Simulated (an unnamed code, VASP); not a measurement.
**Cross-check of CdO (Monteponite) between VASP and the unnamed code**

One calculation is typed for both programs; each brings its own data sets and cutoff. How far apart do they land?

Calculated with the unnamed code; plane waves, with VASP 6.6.1 beside it; band structure at HSE06 and band structure at PBE0.

### 1. The starting structure

It takes space group Fm-3m (No. 225, cubic). The conventional cell has a = 4.695 Å, b = 4.695 Å, c = 4.695 Å, α = 90.00°, β = 90.00°, γ = 90.00°. Nearest to Cd lie 6 O at 2.35 Å. O has 6 Cd at 2.35 Å nearest. Farther neighbours and most contacts between anions are not listed.

Coordinates:

```
Cd O
1.0
     0.00000    2.34765    2.34765
     2.34765    0.00000    2.34765
     2.34765    2.34765    0.00000
Cd O
1 1
Cartesian
  0.0000 0.0000 0.0000
  2.3476 2.3476 2.3476
```

### 2. VASP: band structure, HSE06

The same path points are solved in both programs, so levels can be compared one by one.

Lines of VASP's logs that name or quote its potential files are left out.

The input, INCAR:

```
SYSTEM = CdO
PREC = Accurate
ENCUT = 460
EDIFF = 1E-06
NELM = 100
ISMEAR = 0
SIGMA = 0.03
LREAL = .FALSE.
ALGO = Normal
LHFCALC = .TRUE.
AEXX = 0.25
GGA = PE
HFSCREEN = 0.2
LASPH = .TRUE.
NBANDS = 15
PRECFOCK = Fast
LORBIT = 11
LWAVE = .FALSE.
LCHARG = .FALSE.
KPAR = 4
```

The input, POSCAR:

```
CdO
1.0
    0.0000000000      2.3476500000      2.3476500000
    2.3476500000      0.0000000000      2.3476500000
    2.3476500000      2.3476500000      0.0000000000
Cd O
1 1
Direct
    0.0000000000      0.0000000000      0.0000000000
    0.5000000000      0.5000000000      0.5000000000
```

The input, KPOINTS:

```
Automatic mesh
0
Gamma
5 5 5
0 0 0
```

The input, KPOINTS_OPT:

```
Line mode
10
Line-mode
Reciprocal
  0.00000000   0.00000000   0.00000000 GAMMA
  0.50000000   0.00000000   0.50000000 X

  0.50000000   0.00000000   0.50000000 X
  0.50000000   0.25000000   0.75000000 W

  0.50000000   0.25000000   0.75000000 W
  0.37500000   0.37500000   0.75000000 K

  0.37500000   0.37500000   0.75000000 K
  0.00000000   0.00000000   0.00000000 GAMMA

  0.00000000   0.00000000   0.00000000 GAMMA
  0.50000000   0.50000000   0.50000000 L

  0.50000000   0.50000000   0.50000000 L
  0.62500000   0.25000000   0.62500000 U

  0.62500000   0.25000000   0.62500000 U
  0.50000000   0.25000000   0.75000000 W

  0.50000000   0.25000000   0.75000000 W
  0.50000000   0.50000000   0.50000000 L

  0.50000000   0.50000000   0.50000000 L
  0.37500000   0.37500000   0.75000000 K

  0.62500000   0.25000000   0.62500000 U
  0.50000000   0.00000000   0.50000000 X
```

The projector-augmented-wave data sets are Cd and O (PBE family, release 64).

Launch:

```console
$ mpirun -np 4 vasp_std
```

Numbers of over 12 decimals in the logs are rounded to 6 here.

Output:

```text
[banner, memory and clock lines left out]
running    4 mpi-ranks, on    1 nodes
 distrk:  each k-point on    1 cores,    4 groups
 distr:  one band on    1 cores,    1 groups

 POSCAR found type information on POSCAR CdO
 POSCAR found :  2 types and       2 ions
 LDA part: xc-table for (Slater+PW92), standard interpolation
 found WAVECAR, reading the header
 POSCAR, INCAR and KPOINTS ok, starting setup
 FFT: planning ... GRIDC
 FFT: planning ... GRID_SOFT
 FFT: planning ... GRID
 reading WAVECAR
 the WAVECAR file was read successfully
 initial charge from wavefunction
 entering main loop
       N       E                     dE             d eps       ncg     rms          rms(c)
DAV:   1    -0.100625613593E+02   -0.10063E+02   -0.10131E+00   307   0.132E+01    0.267E+00
DAV:   2    -0.100234062057E+02    0.39155E-01   -0.12142E-01   307   0.393E+00    0.128E+00
DAV:   3    -0.100163365169E+02    0.70697E-02   -0.31152E-02   335   0.200E+00    0.704E-01
DAV:   4    -0.100156422040E+02    0.69431E-03   -0.27002E-03   349   0.904E-01    0.406E-01
DAV:   5    -0.100153191311E+02    0.32307E-03   -0.79630E-04   307   0.341E-01    0.241E-01
DAV:   6    -0.100152368687E+02    0.82262E-04   -0.55406E-05   314   0.809E-02    0.144E-01
DAV:   7    -0.100152016845E+02    0.35184E-04   -0.12357E-05   300   0.430E-02    0.856E-02
DAV:   8    -0.100151924462E+02    0.92383E-05   -0.51858E-06   300   0.259E-02    0.521E-02
DAV:   9    -0.100151892193E+02    0.32269E-05   -0.15256E-06   269   0.145E-02    0.317E-02
DAV:  10    -0.100151881685E+02    0.10508E-05   -0.49349E-07   150   0.772E-03    0.190E-02
DAV:  11    -0.100151878593E+02    0.30921E-06   -0.13533E-07   150   0.436E-03
   1 F= -.10015188E+02 E0= -.10015188E+02  d E =-.121499E-30
 Start KPOINTS_OPT (optional k-point list driver)
k-point batch [1-10\100]
       N       E                     dE             ncg
DAV:   1     0.385299735242E+03   -0.33437E+04      308
DAV:   2    -0.100142769541E+04   -0.13867E+04      335
DAV:   3    -0.105371050033E+04   -0.52283E+02      370
DAV:   4    -0.105418323888E+04   -0.47274E+00      412
DAV:   5    -0.105418465018E+04   -0.14113E-02      398
DAV:   6    -0.105418465433E+04   -0.41476E-05      398
DAV:   7    -0.105418465435E+04   -0.14988E-07      318
[...]
k-point batch [91-100\100]
       N       E                     dE             ncg
DAV:   1     0.400193027166E+03   -0.75181E+04      300
DAV:   2    -0.102253404601E+04   -0.14227E+04      356
DAV:   3    -0.107466629338E+04   -0.52132E+02      356
DAV:   4    -0.107508240453E+04   -0.41611E+00      384
DAV:   5    -0.107508361538E+04   -0.12109E-02      398
DAV:   6    -0.107508361915E+04   -0.37717E-05      391
DAV:   7    -0.107508361916E+04   -0.11864E-07      311
```

OUTCAR, selected parts (step 2):

```text
ion  position               nearest neighbor table
   1  0.000  0.000  0.000-   2 2.35   2 2.35   2 2.35   2 2.35   2 2.35   2 2.35
   2  0.500  0.500  0.500-   1 2.35   1 2.35   1 2.35   1 2.35   1 2.35   1 2.35

  LATTYP: Found a face centered cubic cell.
 ALAT       =     4.6953000000

 Subroutine GETGRP returns: Found 48 space group operations
 (whereof 48 operations were pure point group operations)

The static configuration has the point symmetry O_h .

 Found     10 irreducible k-points:

   k-points           NKPTS =     10   k-points in BZ     NKDIM =    125   number of bands    NBANDS=     15

   dimension x,y,z NGX =    24 NGY =   24 NGZ =   24
   dimension x,y,z NGXF=    48 NGYF=   48 NGZF=   48

   ENCUT  =  460.0 eV  33.81 Ry    5.81 a.u.   5.81  5.81  5.81*2*pi/ulx,y,z

   NELECT =      18.0000    total number of electrons

 k-points in reciprocal lattice and weights: Automatic mesh
   0.00000000  0.00000000  0.00000000       0.008
   0.20000000  0.00000000  0.00000000       0.064
   0.40000000  0.00000000  0.00000000       0.064
   0.20000000  0.20000000  0.00000000       0.048
   0.40000000  0.20000000  0.00000000       0.192
  -0.40000000  0.20000000  0.00000000       0.192
  -0.20000000  0.20000000  0.00000000       0.096
   0.40000000  0.40000000  0.00000000       0.048
  -0.40000000  0.40000000  0.00000000       0.096
  -0.40000000  0.40000000  0.20000000       0.192

  exchange ACFDT corr.  =         0.00000000  see jH, gK, PRB 81, 115126

 average (electrostatic) potential at core
       1 -31.2296       2 -65.6740

 E-fermi :   1.1335

 k-point     1 :       0.0000    0.0000    0.0000
  band No.  band energies     occupation
    ...
      5      -6.2421      2.00000
      6      -6.2421      2.00000
      7      -0.3478      2.00000
      8      -0.3478      2.00000
      9      -0.3477      2.00000
     10       1.9314      0.00000
     11      17.6032      0.00000
     12      19.8320      0.00000
     13      19.8320      0.00000
     14      19.8320      0.00000
    ...

 k-point     2 :       0.2000    0.0000    0.0000
  band No.  band energies     occupation
    ...
      5      -6.2725      2.00000
      6      -6.2725      2.00000
      7      -2.1397      2.00000
      8       0.1421      2.00000
      9       0.1421      2.00000
     10       4.3413      0.00000
     11      14.1269      0.00000
     12      17.6453      0.00000
     13      17.6453      0.00000
     14      19.5047      0.00000
    ...

 k-point     3 :       0.4000    0.0000    0.0000
  band No.  band energies     occupation
    ...
      5      -5.9977      2.00000
      6      -5.9977      2.00000
      7      -3.0633      2.00000
      8       0.8885      2.00000
      9       0.8886      2.00000
     10       6.6251      0.00000
     11      10.8306      0.00000
     12      15.1767      0.00000
     13      15.1767      0.00000
     14      20.3838      0.00000
    ...

  energy-cutoff  :      460.00
  volume of cell :       25.88
      direct lattice vectors                 reciprocal lattice vectors
     0.000000000  2.347650000  2.347650000    -0.212978936  0.212978936  0.212978936
     2.347650000  0.000000000  2.347650000     0.212978936 -0.212978936  0.212978936
     2.347650000  2.347650000  0.000000000     0.212978936  0.212978936 -0.212978936

 POSITION                                       TOTAL-FORCE (eV/Angst)
 -----------------------------------------------------------------------------------
      0.00000      0.00000      0.00000        -0.000000      0.000000      0.000000
      2.34765      2.34765      2.34765         0.000000     -0.000000     -0.000000
 -----------------------------------------------------------------------------------
    total drift:                               -0.000011      0.000001     -0.000015

  FREE ENERGIE OF THE ION-ELECTRON SYSTEM (eV)
  ---------------------------------------------------
  free  energy   TOTEN  =       -10.0151878593 eV

  energy  without entropy=      -10.0151878593  energy(sigma->0) =      -10.01518786

 total charge
# of ion       s       p       d       tot
------------------------------------------
    1        0.300   0.251   9.693  10.244
    2        1.576   3.409   0.000   4.985
--------------------------------------------------
tot          1.876   3.660   9.693  15.229

[... 3 further parts left out ...]
```

The k-mesh is coarse for exact exchange; levels may shift by about 0.1 eV on a finer one. The PAW data sets were made with PBE, which is usual practice but a small mismatch for other functionals.

### 3. The unnamed code: band structure, HSE06

The unnamed code runs on its default PAW (the set named soft_2) files.

The same cell, functional, mesh and smearing now go to the unnamed code, which takes its cutoff from its data sets.

The input, input.yaml:

```yaml
crystal:
  lattice:
    - [0.0, 2.34765, 2.34765]
    - [2.34765, 0.0, 2.34765]
    - [2.34765, 2.34765, 0.0]
  atoms:
    - { symbol: Cd, position: [0.0, 0.0, 0.0] }
    - { symbol: O, position: [0.5, 0.5, 0.5] }
hamiltonian:
  xc: { exchange: pbe, correlation: pbe, exx: { coeff: 0.25, omega: 0.2 } }
  pseudopotentials: { kind: paw }
kpoints:
  mp_grid: { grid: [5, 5, 5] }
  band_path:
    path:
      - [0.0, 0.0, 0.0]
      - [0.5, 0.0, 0.5]
      - [0.5, 0.22222, 0.72222]
      - [0.40278, 0.34722, 0.75]
      - [0.125, 0.125, 0.25]
      - [0.27778, 0.27778, 0.27778]
      - [0.5, 0.5, 0.5]
      - [0.55556, 0.38889, 0.55556]
      - [0.58333, 0.25, 0.66667]
      - [0.5, 0.30556, 0.69444]
      - [0.48611, 0.48611, 0.52778]
      - [0.625, 0.25, 0.625]
      - [0.5, 0.0, 0.5]
    npoints: 1
scf:
  occupations: { method: gaussian, width: 0.03 }
  n_extra_bands: 7
output:
  forces: true
  stress: true
  eigenvalues: true
```

Launch:

```console
$ dft run input.yaml --threads 4 --pin off --max-ram 9216MiB --backend cpu --events-out ev --progress --plain --runs-dir out
```

Output:

```text
Warning: output.stress: scf.convergence.dr2_threshold = 1e-7 eV (the SCF's general default) is looser than the 2e-10 eV advised for a printed stress (1e-10 eV for each atom of the cell: 2). What an SCF threshold leaves in a stress goes as its square root, and in the free energy as the threshold itself, and one threshold admits the most on a small cell: [figures from the program's tests cut] Set scf.convergence.dr2_threshold to 2e-10 eV or tighter. The threshold is an SCF's pass mark: one that does not reach it within its budget of iterations ends unconverged, or closes short of it on a stop that the run arms, and scf.convergence.dr2_threshold's page says what that costs each kind of run
Warning: output.stress: scf.exx.energy_threshold = 1e-6 eV is looser than the 2e-8 eV advised for a stress under a hybrid functional (1e-8 eV for each atom of the cell: 2). Every SCF of the exchange loop can meet its threshold on dr2 while the loop round them stops early: no threshold on dr2 bounds what that leaves in the stress. Set scf.exx.energy_threshold to 2e-8 eV or tighter. The threshold is the loop's pass mark: a loop that does not reach it within its budget of cycles ends unconverged, and scf.exx.energy_threshold's page has the law
scf.n_extra_bands = 7 over 13 filled bands (N_el = 26.0): the run solves 20 bands
Engine: dft, aarch64-unknown-linux-gnu
Pseudopotentials: kind: paw
Pseudopotential: Cd, paw, valence charge 20, recommended cutoff 420 eV (normal), Cd.paw
Pseudopotential: O, paw, valence charge 6, recommended cutoff 420 eV (normal), O.paw
Functional definition: unnamed
  parameter a_1 = 0.25
  parameter omega_1 = 0.2/angstrom
  exchange = pbe_x + (-a_1)*pbe_x_sr(omega_1) + a_1*exact_x_sr(omega_1)
  correlation = pbe_c
Crystal: 2 atoms, lattice volume = 25.878 Å³
Basis set: ecut = 420 eV, 531 PW (Γ), exchange–correlation on 48×48×48 points (8 copies of the dense FFT grid, shifted against one another)
Bands: 20, of which v1, the nominal top of the filled ones, is band 13 counted from 1 (12 counted from 0)
Symmetry: 48 space group operations
Space group: Fm-3m (ITA 225), of the structure as read, at distance tolerance 3.0e-5 Å
k-points: 10 of 125
Non-local potential: Cd, projectors of the file, l = 0: 3, l = 1: 2, l = 2: 2, l = 3: 1
Non-local potential: O, projectors of the file, l = 0: 2, l = 1: 2, l = 2: 1
PAW form: soft (Blöchl's): semilocal exchange-correlation on the pseudo side does not see the compensation charge
PAW frozen core: Cd, regenerated for the run's functional, and the local potential with it (the file was generated under x = pbe(κ = 0.804, μ = 0.219515), c = pbe(β = 0.066725))
PAW frozen core: O, regenerated for the run's functional, and the local potential with it (the file was generated under x = pbe(κ = 0.804, μ = 0.219515), c = pbe(β = 0.066725))
PAW one-centre angular grid: Cd, 590 points (default); XC on 64 Gauss nodes
PAW one-centre angular grid: O, 110 points (default); XC on 96 Gauss nodes
Initial density: superposition of atomic densities (neutral atoms: chi_scale 0, normalization atom), corrected by the library's trained network
Initial wavefunctions: pseudopotential atomic-orbital guess
Functional: x = pbe(κ = 0.804, μ = 0.219515), c = pbe(β = 0.066725), warm-up for x = pbe(κ = 0.804, μ = 0.219515) + 0.25 (exact − pbe) at short range (hse, ω = 0.2 Å⁻¹), c = pbe(β = 0.066725)
SCF iter   1: F=—  HF=-8821.410063 eV  |F-HF|=—  |Δ(HF+E_count)|=         —  Δρ=9.74e-4  dr2=9.17e-5  ethr=1.77e-3  ⟨swp⟩=9.0  Hψ=929  notcnv=0
preconditioner: auto → none  [insulator: Δε(μ)=2.112 eV  Ē_g=20.071 eV  σ=0.030 eV  W_gap=0.95  n_scr=14 (ndim 8)  ℏωp=31.0 eV  f_vac=0.000  D(μ)=1.63/eV (n_scr^D=14)]
SCF iter   2: F=—  HF=-8821.410191 eV  |F-HF|=—  |Δ(HF+E_count)|=   1.28e-4  Δρ=3.56e-4  dr2=1.00e-5  ethr=3.53e-7  ⟨swp⟩=4.4  Hψ=542  notcnv=0  defer=2
SCF iter   3: F=—  HF=-8821.410223 eV  |F-HF|=—  |Δ(HF+E_count)|=   3.21e-5  Δρ=1.57e-4  dr2=1.74e-6  ethr=3.85e-8  ⟨swp⟩=3.1  Hψ=355  notcnv=0  defer=1
iter 4 solved again at ethr=2.90e-11 eV; its pass at ethr=6.68e-9 eV (dr2=7.54e-9 eV) is discarded
SCF iter   4: F=-8821.410230 eV  HF=-8821.410230 eV  |F-HF|=1.18e-9  |Δ(HF+E_count)|=   7.72e-6  Δρ=9.25e-6  dr2=7.43e-9  ethr=2.90e-11  ⟨swp⟩=2.7  Hψ=768  notcnv=0  defer=1
SCF 1 converged in 4 iterations: F = -8821.410230 eV  dr2 = 7.43e-9
  greatest PAW one-centre occupation: 1.000 electrons in one spin orbital (limit 2), on the Cd atom at site 0 (counted from 0), in its partial waves of l = 1
Initial density: handed on by an earlier stage of this run
Initial wavefunctions: those handed on with the density
Functional: x = pbe(κ = 0.804, μ = 0.219515) + 0.25 (exact − pbe) at short range (hse, ω = 0.2 Å⁻¹), c = pbe(β = 0.066725)
Exchange kernel: α = 0.2500, screened, ω = 0.2000 Å⁻¹, Wigner–Seitz truncation, v(0) = 1109.0285 eV·Å³, q-mesh 5×5×5, nearest image of the exchange supercell L = 16.60 Å, pair-density grid 15×15×15, without the augmentation charges, whose exchange is taken in its separable form by FFT convolution over the k-point mesh (sized by the pseudopotential files, 20×20×20 at the most), smooth part of the exact exchange by density-matrix convolution
Frozen-core exchange: fock
iter 1 solved again at ethr=1.29e-4 eV; its pass at ethr=1.00e-1 eV (dr2=3.34e-2 eV) is discarded
SCF iter   1: F=—  HF=-8824.870215 eV  |F-HF|=—  |Δ(HF+E_count)|=         —  Δρ=1.20e-2  dr2=3.46e-2  ethr=1.29e-4  ⟨swp⟩=3.6  Hψ=876  notcnv=0
preconditioner: auto → none  [insulator: Δε(μ)=0.961 eV  Ē_g=22.681 eV  σ=0.030 eV  W_gap=1.00  n_scr=14 (ndim 8)  ℏωp=31.0 eV  f_vac=0.000  D(μ)=0.00/eV (n_scr^D=0)]
SCF iter   2: F=—  HF=-8824.861974 eV  |F-HF|=—  |Δ(HF+E_count)|=   8.24e-3  Δρ=7.30e-3  dr2=6.86e-3  ethr=1.21e-4  ⟨swp⟩=3.1  Hψ=449  notcnv=0
SCF iter   3: F=—  HF=-8824.874306 eV  |F-HF|=—  |Δ(HF+E_count)|=   1.23e-2  Δρ=3.63e-3  dr2=3.43e-3  ethr=2.03e-5  ⟨swp⟩=3.0  Hψ=425  notcnv=0  defer=1
SCF iter   4: F=—  HF=-8824.873393 eV  |F-HF|=—  |Δ(HF+E_count)|=   9.12e-4  Δρ=8.94e-4  dr2=1.92e-4  ethr=1.27e-5  ⟨swp⟩=2.5  Hψ=357  notcnv=0  defer=1
SCF iter   5: F=—  HF=-8824.873842 eV  |F-HF|=—  |Δ(HF+E_count)|=   4.49e-4  Δρ=1.05e-3  dr2=2.97e-4  ethr=3.50e-7  ⟨swp⟩=3.3  Hψ=400  notcnv=0
SCF iter   6: F=—  HF=-8824.873771 eV  |F-HF|=—  |Δ(HF+E_count)|=   7.12e-5  Δρ=3.25e-4  dr2=2.80e-5  ethr=3.50e-7  ⟨swp⟩=3.7  Hψ=387  notcnv=0
SCF iter   7: F=-8824.873763 eV  HF=-8824.873763 eV  |F-HF|=5.59e-7  |Δ(HF+E_count)|=   8.12e-6  Δρ=5.60e-5  dr2=9.52e-7  ethr=1.07e-7  ⟨swp⟩=2.7  Hψ=344  notcnv=0
SCF 2 stopped early in 7 iterations: F = -8824.873763 eV  dr2 = 9.52e-7
  greatest PAW one-centre occupation: 1.001 electrons in one spin orbital (limit 2), on the Cd atom at site 0 (counted from 0), in its partial waves of l = 1
hybrid outer 1: dexx = +1.449e-2 eV, tail = 3.54e-5 eV
Exchange kernel: α = 0.2500, screened, ω = 0.2000 Å⁻¹, Wigner–Seitz truncation, v(0) = 1109.0285 eV·Å³, q-mesh 5×5×5, nearest image of the exchange supercell L = 16.60 Å, pair-density grid 15×15×15, without the augmentation charges, whose exchange is taken in its separable form by FFT convolution over the k-point mesh (sized by the pseudopotential files, 20×20×20 at the most), smooth part of the exact exchange by density-matrix convolution
Frozen-core exchange: fock
SCF iter   1: F=—  HF=-8824.873712 eV  |F-HF|=—  |Δ(HF+E_count)|=         —  Δρ=6.93e-5  dr2=4.74e-7  ethr=6.81e-7  ⟨swp⟩=4.1  Hψ=498  notcnv=0
preconditioner: auto → none  [insulator: Δε(μ)=1.073 eV  Ē_g=22.629 eV  σ=0.030 eV  W_gap=1.00  n_scr=14 (ndim 8)  ℏωp=31.0 eV  f_vac=0.006  D(μ)=0.00/eV (n_scr^D=0)]
SCF iter   2: F=—  HF=-8824.873713 eV  |F-HF|=—  |Δ(HF+E_count)|=   3.23e-7  Δρ=4.46e-5  dr2=2.23e-7  ethr=1.59e-9  ⟨swp⟩=4.0  Hψ=444  notcnv=0
SCF iter   3: F=—  HF=-8824.873713 eV  |F-HF|=—  |Δ(HF+E_count)|=   5.58e-8  Δρ=1.44e-5  dr2=1.26e-8  ethr=7.56e-10  ⟨swp⟩=3.0  Hψ=369  notcnv=0
SCF iter   4: F=-8824.873713 eV  HF=-8824.873713 eV  |F-HF|=6.00e-11  |Δ(HF+E_count)|=   2.03e-9  Δρ=8.98e-7  dr2=1.63e-9  ethr=4.28e-11  ⟨swp⟩=3.2  Hψ=410  notcnv=0  defer=1
SCF 3 converged in 4 iterations: F = -8824.873713 eV  dr2 = 1.63e-9
  Residual-converged pass: ⟨swp⟩=3.0  Hψ=364  notcnv=0  max |occ|·‖R‖ = 2.4e-6 eV (tolerance 2.4e-6 eV)  dr2=1.62e-9  dr2_onsite=1.84e-11  max |Δocc| = 2.2e-147
hybrid outer 2: dexx = +3.511e-7 eV, tail = 2.51e-8 eV, Δε = 3.03e-3 eV (about 9.52e-5 eV left of the loop's levels)
NSCF: frozen V_eff on 13 k-points
hybrid SCF converged: 2 outer / 11 inner (+4 warm-up), last move |dexx| = 3.51e-7 eV, tail = 2.51e-8 eV
Stability not checked: this state was not tested for a lower state beside it, because the functional holds exact exchange (a hybrid, or Hartree-Fock), whose exchange loop this test does not read (fock_operator; see scf.lower_state_search)
Free energy (F): -8824.873713 eV
Frozen-core exchange: fock
Harris-Foulkes:  -8824.873713 eV  (|F-HF|=6.00e-11)
Internal energy: -8824.873713 eV  (E = F + TS)
E sigma→0 (E₀):  -8824.873713 eV
Fermi energy:    12.108860 eV
--- Per-component energies (eV) ---
  E_band       = -419.859092
  E_kinetic    = 681.984356
  E_local      = -3034.994292  (includes V_loc(G=0)·N_el)
  E_nonlocal   = 83.691013
  E_hartree    = 1409.646871
  E_xc         = -199.682639
  E_vxc        = -249.764163  (∫ρ·V_xc dr)
  E_exx        = -108.128757  (= α·E_x^exact, valence–valence)
  E_paw        = -4190.434408  (= ΣΔE_a)
  E_vpaw       = -503.815108  (= ΣTr[D̂ρ^β])
  E_aug_tail   = 0.002374  (compensation charges beyond the density's cutoff)
  E_ewald      = -3466.329466
  E_core_change = -0.628759  (= ΣΔE_core)
  E_smearing   = -0.000000  (= −TS)
  E_closure    = -0.000006  (closes the sum)
  Σ components = -8824.873713   (vs F -8824.873713, Δ=0.00e0)
--- Forces (eV/Å), atoms counted from 1 ---
  atom   1  Cd    -0.00000000     0.00000000     0.00000000
  atom   2  O      0.00000000    -0.00000000     0.00000000
  max |Σ_I F_I| component: 1.62e-29 eV/Å
--- Stress (GPa, compression-positive) ---
        0.941263      -0.000000      -0.000000
        0.000000       0.941263       0.000000
        0.000000       0.000000       0.941263
  P = ⅓ Tr σ = 0.9413 GPa (9.413 kbar)
--- Band table (eV; the first three rows and the last of 10) ---
  k-point 0: bands = [... 9 lower, 4.4030, 10.3029, 10.3029, 10.3029, 12.6440, 27.7981, 30.5187, 30.5187, ... 3 higher]
  k-point 1: bands = [... 9 lower, 4.3747, 8.5389, 10.8050, 10.8050, 15.0417, 24.7170, 28.2815, 28.2815, ... 3 higher]
  k-point 2: bands = [... 9 lower, 4.6499, 7.6268, 11.5714, 11.5714, 17.3125, 21.4996, 25.7797, 25.7797, ... 3 higher]
  k-point 9: bands = [... 9 lower, 4.8648, 8.1474, 8.9646, 10.3267, 19.4005, 21.6412, 22.7449, 25.4691, ... 3 higher]
```

Wall time 11 s (4 threads of Arm Neoverse V2, shared host); peak memory 0.62 GiB; 38 s of CPU time.

Reading the cycles: dr2 is the Hartree energy of the density residual (eV), the measure of convergence; HF is the Harris–Foulkes estimate of the energy, which meets the free energy F at convergence.

[end of part 1 of 2]

[Lines on the potential files, build, host, timing and source positions are cut from VASP's logs without a mark.]

[Logs are printed without paths, hosts, clocks, repeated set-up lines and the standing remarks that a program may print on its own settings, such as how far it seeks lower states.]

[Hosts, paths, dates, database ids (printed as entryN), source tags and the programs' standing remarks are cut or masked in the printed files.]
